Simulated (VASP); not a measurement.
# SrSi2Ag2 (I4/mmm) in VASP: further runs

SrSi2Ag2 is run at these levels: PBEsol; tasks: single point.

Program: VASP 6.6.1. These are calculated values, not measurements. Logs are shortened: lines on timing, memory, paths and dates and some standing lists are left out, and cuts for length are marked.

### 1 The cell of the first run

Symmetry: I4/mmm, No. 139, tetragonal system. The conventional cell has a = 4.074 Å, b = 4.074 Å, c = 10.899 Å, α = 90.00°, β = 90.00°, γ = 90.00°. Within 4.1 Å of Sr (site symmetry 4/mmm) lie 8 Si at 3.11 Å and 8 Ag at 3.40 Å and 4 Sr at 4.07 Å. Within 3.2 Å of Si (site symmetry 4mm) lie 1 Si at 2.34 Å and 4 Ag at 2.56 Å and 4 Sr at 3.11 Å. Ag (site symmetry -4m2) has 4 Si at 2.56 Å and 4 Ag at 2.88 Å and 4 Sr at 3.40 Å within 3.5 Å.

### 2 Single point, PBEsol (biaxial strain in the a-b plane: -6.0 %, then relaxed in part)

Input file INCAR:

```
SYSTEM = SrSi2Ag2
PREC = Accurate ; ENCUT = 520
EDIFF = 1E-7 ; ISMEAR = 0
SIGMA = 0.1 ; LREAL = .False.
LASPH = .True. ; NELM = 100
ALGO = Fast ; ISIF = 2
LWAVE = .False. ; LCHARG = .False.
GGA = PS ; NBANDS = 51
```

Input file KPOINTS:

```
regular mesh
0
Gamma
  8 8 4
  0 0 0
```

Input file POSCAR:

```
SrSi2Ag2
1.0
    4.0738804033      0.0000000000      0.0000000000
    0.0000000000      4.0738804033      0.0000000000
    0.0000000000      0.0000000000     10.8991002021
Sr Si Ag
2 4 4
Direct
    0.0000000000      0.0000000000      0.0000000000
    0.5000000000      0.5000000000      0.5000000000
    0.0000000000      0.0000000000      0.3927024072
    0.5000000000      0.5000000000      0.1072975928
    0.5000000000      0.5000000000      0.8927024072
    0.0000000000      0.0000000000      0.6072975928
    0.0000000000      0.5000000000      0.2500000000
    0.5000000000      0.0000000000      0.2500000000
    0.5000000000      0.0000000000      0.7500000000
    0.0000000000      0.5000000000      0.7500000000
```

Potentials or basis: VASP PAW PBE potentials, release 64 (Sr_sv, Si, Ag).

Run with:

```sh
$ cat potpaw_PBE.64/Sr_sv/POTCAR potpaw_PBE.64/Si/POTCAR potpaw_PBE.64/Ag/POTCAR > POTCAR
$ mpirun -np 1 vasp_std > vasp.out
```

OUTCAR:

```text
SYSTEM = SrSi2Ag2
   PREC = Accurate
   ENCUT = 520
   EDIFF = 1E-7
   ISMEAR = 0
   LREAL = .False.
   LASPH = .True.
   NELM = 100
   ISIF = 2
   GGA = PS

 ion  position               nearest neighbor table
   1  0.000  0.000  0.000-   4 3.11   5 3.11   4 3.11   5 3.11   4 3.11   5 3.11   4 3.11   5 3.11
                             7 3.40  10 3.40   9 3.40  10 3.40   8 3.40   9 3.40   7 3.40   8 3.40
   2  0.500  0.500  0.500-   3 3.11   6 3.11   3 3.11   6 3.11   3 3.11   6 3.11   3 3.11   6 3.11
                             8 3.40   9 3.40   9 3.40  10 3.40   7 3.40  10 3.40   7 3.40   8 3.40
   3  0.000  0.000  0.393-   6 2.34   7 2.56   8 2.56   7 2.56   8 2.56   2 3.11   2 3.11   2 3.11
                             2 3.11
   4  0.500  0.500  0.107-   5 2.34   7 2.56   8 2.56   8 2.56   7 2.56   1 3.11   1 3.11   1 3.11
                             1 3.11
   5  0.500  0.500  0.893-   4 2.34   9 2.56  10 2.56   9 2.56  10 2.56   1 3.11   1 3.11   1 3.11
                             1 3.11
   6  0.000  0.000  0.607-   3 2.34   9 2.56  10 2.56  10 2.56   9 2.56   2 3.11   2 3.11   2 3.11
                             2 3.11
   7  0.000  0.500  0.250-   3 2.56   4 2.56   3 2.56   4 2.56   8 2.88   8 2.88   8 2.88   8 2.88
                             2 3.40   1 3.40   2 3.40   1 3.40
   8  0.500  0.000  0.250-   3 2.56   4 2.56   4 2.56   3 2.56   7 2.88   7 2.88   7 2.88   7 2.88
                             1 3.40   2 3.40   2 3.40   1 3.40
   9  0.500  0.000  0.750-   5 2.56   6 2.56   5 2.56   6 2.56  10 2.88  10 2.88  10 2.88  10 2.88
                             1 3.40   2 3.40   2 3.40   1 3.40
  10  0.000  0.500  0.750-   5 2.56   6 2.56   6 2.56   5 2.56   9 2.88   9 2.88   9 2.88   9 2.88
                             2 3.40   1 3.40   2 3.40   1 3.40

  LATTYP: Found a simple tetragonal cell.
 ALAT       =     4.0738804033
 C/A-ratio  =     2.6753608656

  Lattice vectors:

 A1 = (   4.0738804033,   0.0000000000,   0.0000000000)
 A2 = (   0.0000000000,   4.0738804033,   0.0000000000)
 A3 = (   0.0000000000,   0.0000000000,  10.8991002021)

Analysis of symmetry for initial positions (statically):
=====================================================================
 Subroutine PRICEL returns following result:

  LATTYP: Found a body centered tetragonal cell.
 ALAT       =     4.0738804033
 C/A-ratio  =     2.6753608656

  Lattice vectors:

 A1 = (  -2.0369402017,   2.0369402017,   5.4495501010)
 A2 = (   2.0369402016,  -2.0369402017,   5.4495501010)
 A3 = (   2.0369402017,   2.0369402016,  -5.4495501010)

   2 primitive cells build up your supercell.

 Routine SETGRP: Setting up the symmetry group for a
 simple tetragonal supercell.

 Subroutine GETGRP returns: Found 16 space group operations
 (whereof 16 operations were pure point group operations)
[... 141 lines left out ...]
   POTIM  = 0.5000    time-step for ionic-motion
   TEBEG  =    0.0;   TEEND  =   0.0 temperature during run
   PSTRESS=    0.0 pullay stress
   NELECT =      80.0000    total number of electrons
   NUPDOWN=      -1.0000    fix difference up-down
   EMIN   =  10.00;   EMAX   =-10.00  energy-range for DOS
   EFERMI =   0.00;   METHOD = LEGACY
   ISMEAR =     0;   SIGMA  =   0.10  broadening in eV -4-tet -1-fermi 0-gaus
   EFERMI_NEDOS =   21; number of points for ismear=-14 and -15
   IALGO  =     68    algorithm
   IMIX   =      4    mixing-type and parameters
     AMIX     =   0.40;   BMIX     =  1.00
     AMIX_MAG =   1.60;   BMIX_MAG =  1.00
  volume/ion in A,a.u.               =      18.09       122.07
  Fermi-wavevector in a.u.,A,eV,Ry     =   1.247295  2.357045 21.167185  1.555744
  Thomas-Fermi vector in A             =   2.381433
   LORBIT       =      0    0 simple, 1 ext, 2 COOP (PROOUT), +10 PAW based schemes
   GGA     = PS    functional components
   LHFCALC =     F    Hartree Fock is set to
   AEXX    =    0.0000 exact exchange contribution
   IVDW    =     0    specifies the selected vdW correction
   LEPSILON=     F    determine dielectric tensor
   LRPA    =     F    only Hartree local field effects (RPA)
 non-spin polarized calculation
 RMM-DIIS sequential band-by-band and
 Gauss-broadening in eV      SIGMA  =   0.10
  energy-cutoff  :      520.00
  volume of cell :      180.89
 maximum number of plane-waves:      4892
   NGX = 15   NGY = 15   NGZ = 41

 number of electron      80.0000003 magnetization

 Free energy of the ion-electron system (eV)
  ---------------------------------------------------
  ext. energy  EPLUGINS =         0.00000000
  ---------------------------------------------------
  free energy    TOTEN  =       -42.77316413 eV

  energy without entropy =      -42.75905321  energy(sigma->0) =      -42.76610867

 E-fermi :   7.2534     XC(G=0): -11.2531

 val. band max:        7.2466280960   @ k =   0.2500   0.0000   0.5000
 cond. band min:       7.2633027724   @ k =   0.1250   0.1250   0.0000
 fundamental gap:      0.0166746764
 Fermi energy:         7.2534291642

 k-point     1 :       0.0000    0.0000    0.0000
  band No.  band energies     occupation
      1     -26.8879      2.00000
      2     -26.8875      2.00000
      3      -9.1916      2.00000
      4      -9.1516      2.00000
      5      -9.0103      2.00000
      6      -9.0103      2.00000
[... 1285 lines left out ...]
     50      12.0030      0.00000
     51      12.9046      0.00000

 [... further k-points ...]
[... 5 lines left out ...]
  --------------------------------------------------------------------------------------
  -------------------------------------------------------------------------------------
  Total       12.0357083     12.0357083      0.1528006      0.0000000      0.0000000     -0.0000000
  in kB      106.6043781    106.6043781      1.3534074      0.0000000      0.0000000     -0.0000000
  external PRESSURE =      71.5207212 kB  Pullay stress =       0.0000000 kB

 VOLUME and BASIS-vectors are now :
 -----------------------------------------------------------------------------
  energy-cutoff  :      520.00
  volume of cell :      180.89
      direct lattice vectors                 reciprocal lattice vectors
     4.073880403  0.000000000  0.000000000     0.245466214  0.000000000  0.000000000
     0.000000000  4.073880403  0.000000000     0.000000000  0.245466214  0.000000000
     0.000000000  0.000000000 10.899100202     0.000000000  0.000000000  0.091750693

 POSITION                                       TOTAL-FORCE (eV/Angst)
 -----------------------------------------------------------------------------------
      0.00000      0.00000      0.00000        -0.000000      0.000000      0.000000
      2.03694      2.03694      5.44955        -0.000000      0.000000     -0.000000
      0.00000      0.00000      4.28010        -0.000000      0.000000     -0.015595
      2.03694      2.03694      1.16945        -0.000000      0.000000      0.015595
      2.03694      2.03694      9.72965        -0.000000      0.000000     -0.015595
      0.00000      0.00000      6.61900        -0.000000      0.000000      0.015595
      0.00000      2.03694      2.72478         0.000000     -0.000000      0.000000
      2.03694      0.00000      2.72478        -0.000000     -0.000000      0.000000
      2.03694      0.00000      8.17433         0.000000     -0.000000      0.000000
      0.00000      2.03694      8.17433         0.000000     -0.000000     -0.000000
 -----------------------------------------------------------------------------------
    total drift:                                0.000000      0.000000      0.000000

  FREE ENERGIE OF THE ION-ELECTRON SYSTEM (eV)
  ---------------------------------------------------
  free  energy   TOTEN  =       -42.7731641295 eV

  energy  without entropy=      -42.7590532075  energy(sigma->0) =      -42.76610867
```

Run time: 4.6 min. Hardware: 1 thread of AMD EPYC 9R45 (Zen 5), shared host; peak memory 0.46 GiB.

Results:

| Property | Result |
| --- | --- |
| Free energy | -42.7732 eV |
| Pressure | 7.2 GPa |
| Largest force | 0.016 eV/Å |
| Band gap on the k mesh | zero (bands 40 and 41 overlap by 2.60 eV) |

Forces in eV/Å, atoms in the order of the input:
```
Sr   0.000  0.000  0.000
Sr   0.000  0.000  0.000
Si   0.000  0.000 -0.016
Si   0.000  0.000  0.016
Si   0.000  0.000 -0.016
Si   0.000  0.000  0.016
Ag   0.000  0.000  0.000
Ag   0.000  0.000  0.000
Ag   0.000  0.000  0.000
Ag   0.000  0.000  0.000
```

Stress tensor (GPa, compression positive):
```
10.66  0.00  0.00
 0.00 10.66  0.00
 0.00  0.00  0.14
```

Caveat: the cell differs from its parent crystal (biaxial strain in the a-b plane: -6.0 %, then relaxed in part); the stress differs along the axes, from 0 to 11 GPa; the PAW data sets were made with another functional, which shifts forces and pressure a little.

### 3 Single point, PBEsol

Input file INCAR:

```
PREC = Accurate
ENCUT = 520
EDIFF = 1E-6
ISMEAR = 0
SIGMA = 0.1
LREAL = False
LASPH = True
NELM = 100
ALGO = Fast
ISIF = 2
LWAVE = False
LCHARG = False
GGA = PS
NBANDS = 28
```

Input file KPOINTS:

```
Automatic mesh
0
Gamma
  12 12 12
```

Input file POSCAR:

```
SrSi2Ag2
1.0
   -2.1485068279      2.1485068279      5.1701128250
    2.1485068279     -2.1485068279      5.1701128250
    2.1485068279      2.1485068279     -5.1701128250
Sr Si Ag
1 2 2
Direct
    0.0000000000      0.0000000000      0.0000000000
    0.3877668593      0.3877668593      0.0000000000
    0.6122331407      0.6122331407      0.0000000000
    0.7500000000      0.2500000000      0.5000000000
    0.2500000000      0.7500000000      0.5000000000
```

Potentials or basis: VASP PAW PBE potentials, release 64 (Sr_sv, Si, Ag).

Run with:

```sh
$ cat potpaw_PBE.64/Sr_sv/POTCAR potpaw_PBE.64/Si/POTCAR potpaw_PBE.64/Ag/POTCAR > POTCAR
$ mpirun -np 1 vasp_std > vasp.out
```

Wall time 36 min (1 thread of Intel Xeon 8259CL, shared host); peak memory 0.64 GiB.

Results (log left out):

```yaml
Free_energy: -21.7229 eV
Pressure: 2.1 GPa
Largest_force: 0.010 eV/Å
Band_gap_on_the_k_mesh: zero (bands 20 and 21 overlap by 3.03 eV)
```

Forces on the atoms (eV/Å):
```
Sr   0.000  0.000  0.000
Si   0.000  0.000 -0.010
Si   0.000  0.000  0.010
Ag   0.000  0.000  0.000
Ag   0.000  0.000  0.000
```

Levels at points of the mesh, in eV from the Fermi level:
```csv
k point,band 17,band 18,band 19,band 20,band 21,band 22,band 23,band 24
"(0.00, 0.00, 0.00)",-3.64,-1.04,-1.04,0.55,0.67,0.67,3.06,3.63
"(0.50, 0.00, 0.00)",-3.82,-2.74,-0.79,0.60,1.62,1.91,3.21,3.42
"(0.50, 0.50, 0.00)",-2.99,-2.46,-2.17,-2.07,-1.01,2.62,3.39,3.89
"(0.50, 0.50, 0.50)",-1.41,-1.41,-0.16,0.62,2.69,2.76,2.98,2.98
```

Caveat: the PAW data sets were made with another functional, which shifts forces and pressure a little.

### 4 Single point, PBEsol

Input file INCAR:

```
  ALGO = Fast
  EDIFF = 1E-6
  ENCUT = 520
  GGA = PS
  ISIF = 2
  ISMEAR = 0
  LASPH = T
  LCHARG = T
  LELF = T
  LREAL = F
  LVHAR = T
  LWAVE = F
  NBANDS = 28
  NELM = 100
  PREC = Accurate
  SIGMA = 0.1
```

Input file KPOINTS:

```
k-points
0
Gamma
  12 12 12
```

Input file POSCAR:

```
SrSi2Ag2
1.0
   -2.1669576619      2.1669576619      5.1988627604
    2.1669576619     -2.1669576619      5.1988627604
    2.1669576619      2.1669576619     -5.1988627604
Sr Si Ag
1 2 2
Direct
    0.0000000000      0.0000000000      0.0000000000
    0.3876142690      0.3876142690      0.0000000000
    0.6123857310      0.6123857310      0.0000000000
    0.7500000000      0.2500000000      0.5000000000
    0.2500000000      0.7500000000      0.5000000000
```

Run with:

```sh
$ cat potpaw_PBE.64/Sr_sv/POTCAR potpaw_PBE.64/Si/POTCAR potpaw_PBE.64/Ag/POTCAR > POTCAR
$ mpirun -np 1 vasp_std > vasp.out
```

Run time: 34 min. Hardware: 1 thread of Intel Xeon 8259CL, shared host; peak memory 0.65 GiB.

The run converged. Its results:

* Free energy: -21.7379 eV
* Pressure: 0.1 GPa
* Largest force: 0.010 eV/Å
* Band gap on the k mesh: zero (bands 20 and 21 overlap by 2.97 eV)

Forces on the atoms (eV/Å):
```
Sr   0.000  0.000  0.000
Si   0.000  0.000 -0.010
Si   0.000  0.000  0.010
Ag   0.000  0.000  0.000
Ag   0.000  0.000  0.000
```

Levels at points of the mesh, in eV from the Fermi level:
```
           k point  band 16  band 17  band 18  band 19  band 20  band 21  band 22  band 23  band 24  band 25
(0.00, 0.00, 0.00)    -3.75    -3.59    -1.00    -1.00     0.60     0.64     0.64     2.98     3.49     4.14
(0.50, 0.00, 0.00)    -4.92    -3.76    -2.71    -0.77     0.58     1.62     1.86     3.12     3.33     3.44
(0.50, 0.50, 0.00)    -4.07    -2.92    -2.47    -2.17    -2.05    -0.96     2.56     3.35     3.78     5.24
(0.50, 0.50, 0.50)    -3.75    -1.40    -1.40    -0.13     0.62     2.56     2.64     2.91     2.91     3.94
```

Caveat: the PAW data sets were made with another functional, which shifts forces and pressure a little.

### 5 Single point, PBEsol

Input file INCAR:

```
SYSTEM = SrSi2Ag2
ALGO = Fast
EDIFF = 1E-7
ENCUT = 520
GGA = PS
ISIF = 2
ISMEAR = 0
LASPH = .True.
LCHARG = .False.
LREAL = .False.
LWAVE = .False.
NBANDS = 28
NELM = 60
PREC = Accurate
SIGMA = 0.1
```

Input file KPOINTS:

```
k-points
0
Gamma
  12 12 12
  0 0 0
```

Input file POSCAR:

```
SrSi2Ag2
1.0
   -2.1889973696      2.1889973696      5.2300597790
    2.1889973696     -2.1889973696      5.2300597790
    2.1889973696      2.1889973696     -5.2300597790
Sr Si Ag
1 2 2
Direct
    0.0000000000      0.0000000000      0.0000000000
    0.3874502450      0.3874502450      0.0000000000
    0.6125497550      0.6125497550      0.0000000000
    0.7500000000      0.2500000000      0.5000000000
    0.2500000000      0.7500000000      0.5000000000
```

Run with:

```sh
$ cat potpaw_PBE.64/Sr_sv/POTCAR potpaw_PBE.64/Si/POTCAR potpaw_PBE.64/Ag/POTCAR > POTCAR
$ mpirun -np 1 vasp_std > vasp.out
```

Run time: 39 min. Hardware: 1 thread of Intel Xeon 8259CL, shared host; peak memory 0.66 GiB.

The run converged. Its results:

- Free energy: -21.7227 eV
- Pressure: -2.0 GPa
- Largest force: 0.014 eV/Å
- Band gap on the k mesh: zero (bands 20 and 21 overlap by 2.89 eV)

Forces on the atoms (eV/Å):
```
Sr   0.000  0.000  0.000
Si   0.000  0.000 -0.014
Si   0.000  0.000  0.014
Ag   0.000  0.000  0.000
Ag   0.000  0.000  0.000
```

Stress tensor (GPa, compression positive):
```
-2.01  0.00  0.00
 0.00 -2.01  0.00
 0.00  0.00 -1.91
```

Levels at points of the mesh, in eV from the Fermi level:
```tsv
k point	band 16	band 17	band 18	band 19	band 20	band 21	band 22	band 23	band 24	band 25
(0.00, 0.00, 0.00)	-3.73	-3.53	-0.97	-0.97	0.59	0.59	0.65	2.87	3.33	4.06
(0.50, 0.00, 0.00)	-4.84	-3.69	-2.69	-0.76	0.57	1.61	1.79	3.01	3.23	3.41
(0.50, 0.50, 0.00)	-4.03	-2.85	-2.49	-2.17	-2.03	-0.89	2.49	3.30	3.66	5.16
(0.50, 0.50, 0.50)	-3.73	-1.39	-1.39	-0.10	0.61	2.41	2.51	2.84	2.84	3.91
```

Caveat: the PAW data sets were made with another functional, which shifts forces and pressure a little.

### 6 Overview

| cell | k mesh | further INCAR settings | gap on the mesh (eV) | pressure (GPa) | largest force (eV/Å) |
| --- | --- | --- | --- | --- | --- |
| a = 4.074, b = 4.074, c = 10.899 Å, 10 atoms, atomic positions A | 8 × 8 × 4 | ALGO = Fast; EDIFF = 1e-07; NBANDS = 51 | none | 7.2 | 0.02 |
| a = 5.997 Å, angles 138.0, 138.0, 60.9°, 5 atoms, atomic positions B | 12 × 12 × 12 | ALGO = Fast; EDIFF = 1e-06; NBANDS = 28 | none | 2.1 | 0.01 |
| a = 6.035 Å, angles 137.9, 137.9, 61.0°, 5 atoms, atomic positions C | 12 × 12 × 12 | ALGO = Fast; EDIFF = 1e-06; NBANDS = 28 | none | 0.1 | 0.01 |
| a = 6.078 Å, angles 137.8, 137.8, 61.2°, 5 atoms, atomic positions D | 12 × 12 × 12 | ALGO = Fast; EDIFF = 1e-07; NBANDS = 28 | none | -2.0 | 0.01 |

Alike in all rows: task single point; level PBEsol; potentials or basis VASP PAW PBE potentials, release 64 (Sr_sv, Si, Ag); no spin polarisation; cutoff (eV) 520; smearing gaussian 0.1 eV.

Caveats: the PAW data sets were made with another functional, which shifts forces and pressure a little; the stress differs along the axes, from 0 to 11 GPa (at least some runs).

Total energies depend on the potentials used, so only differences within one code and one set of settings carry meaning.
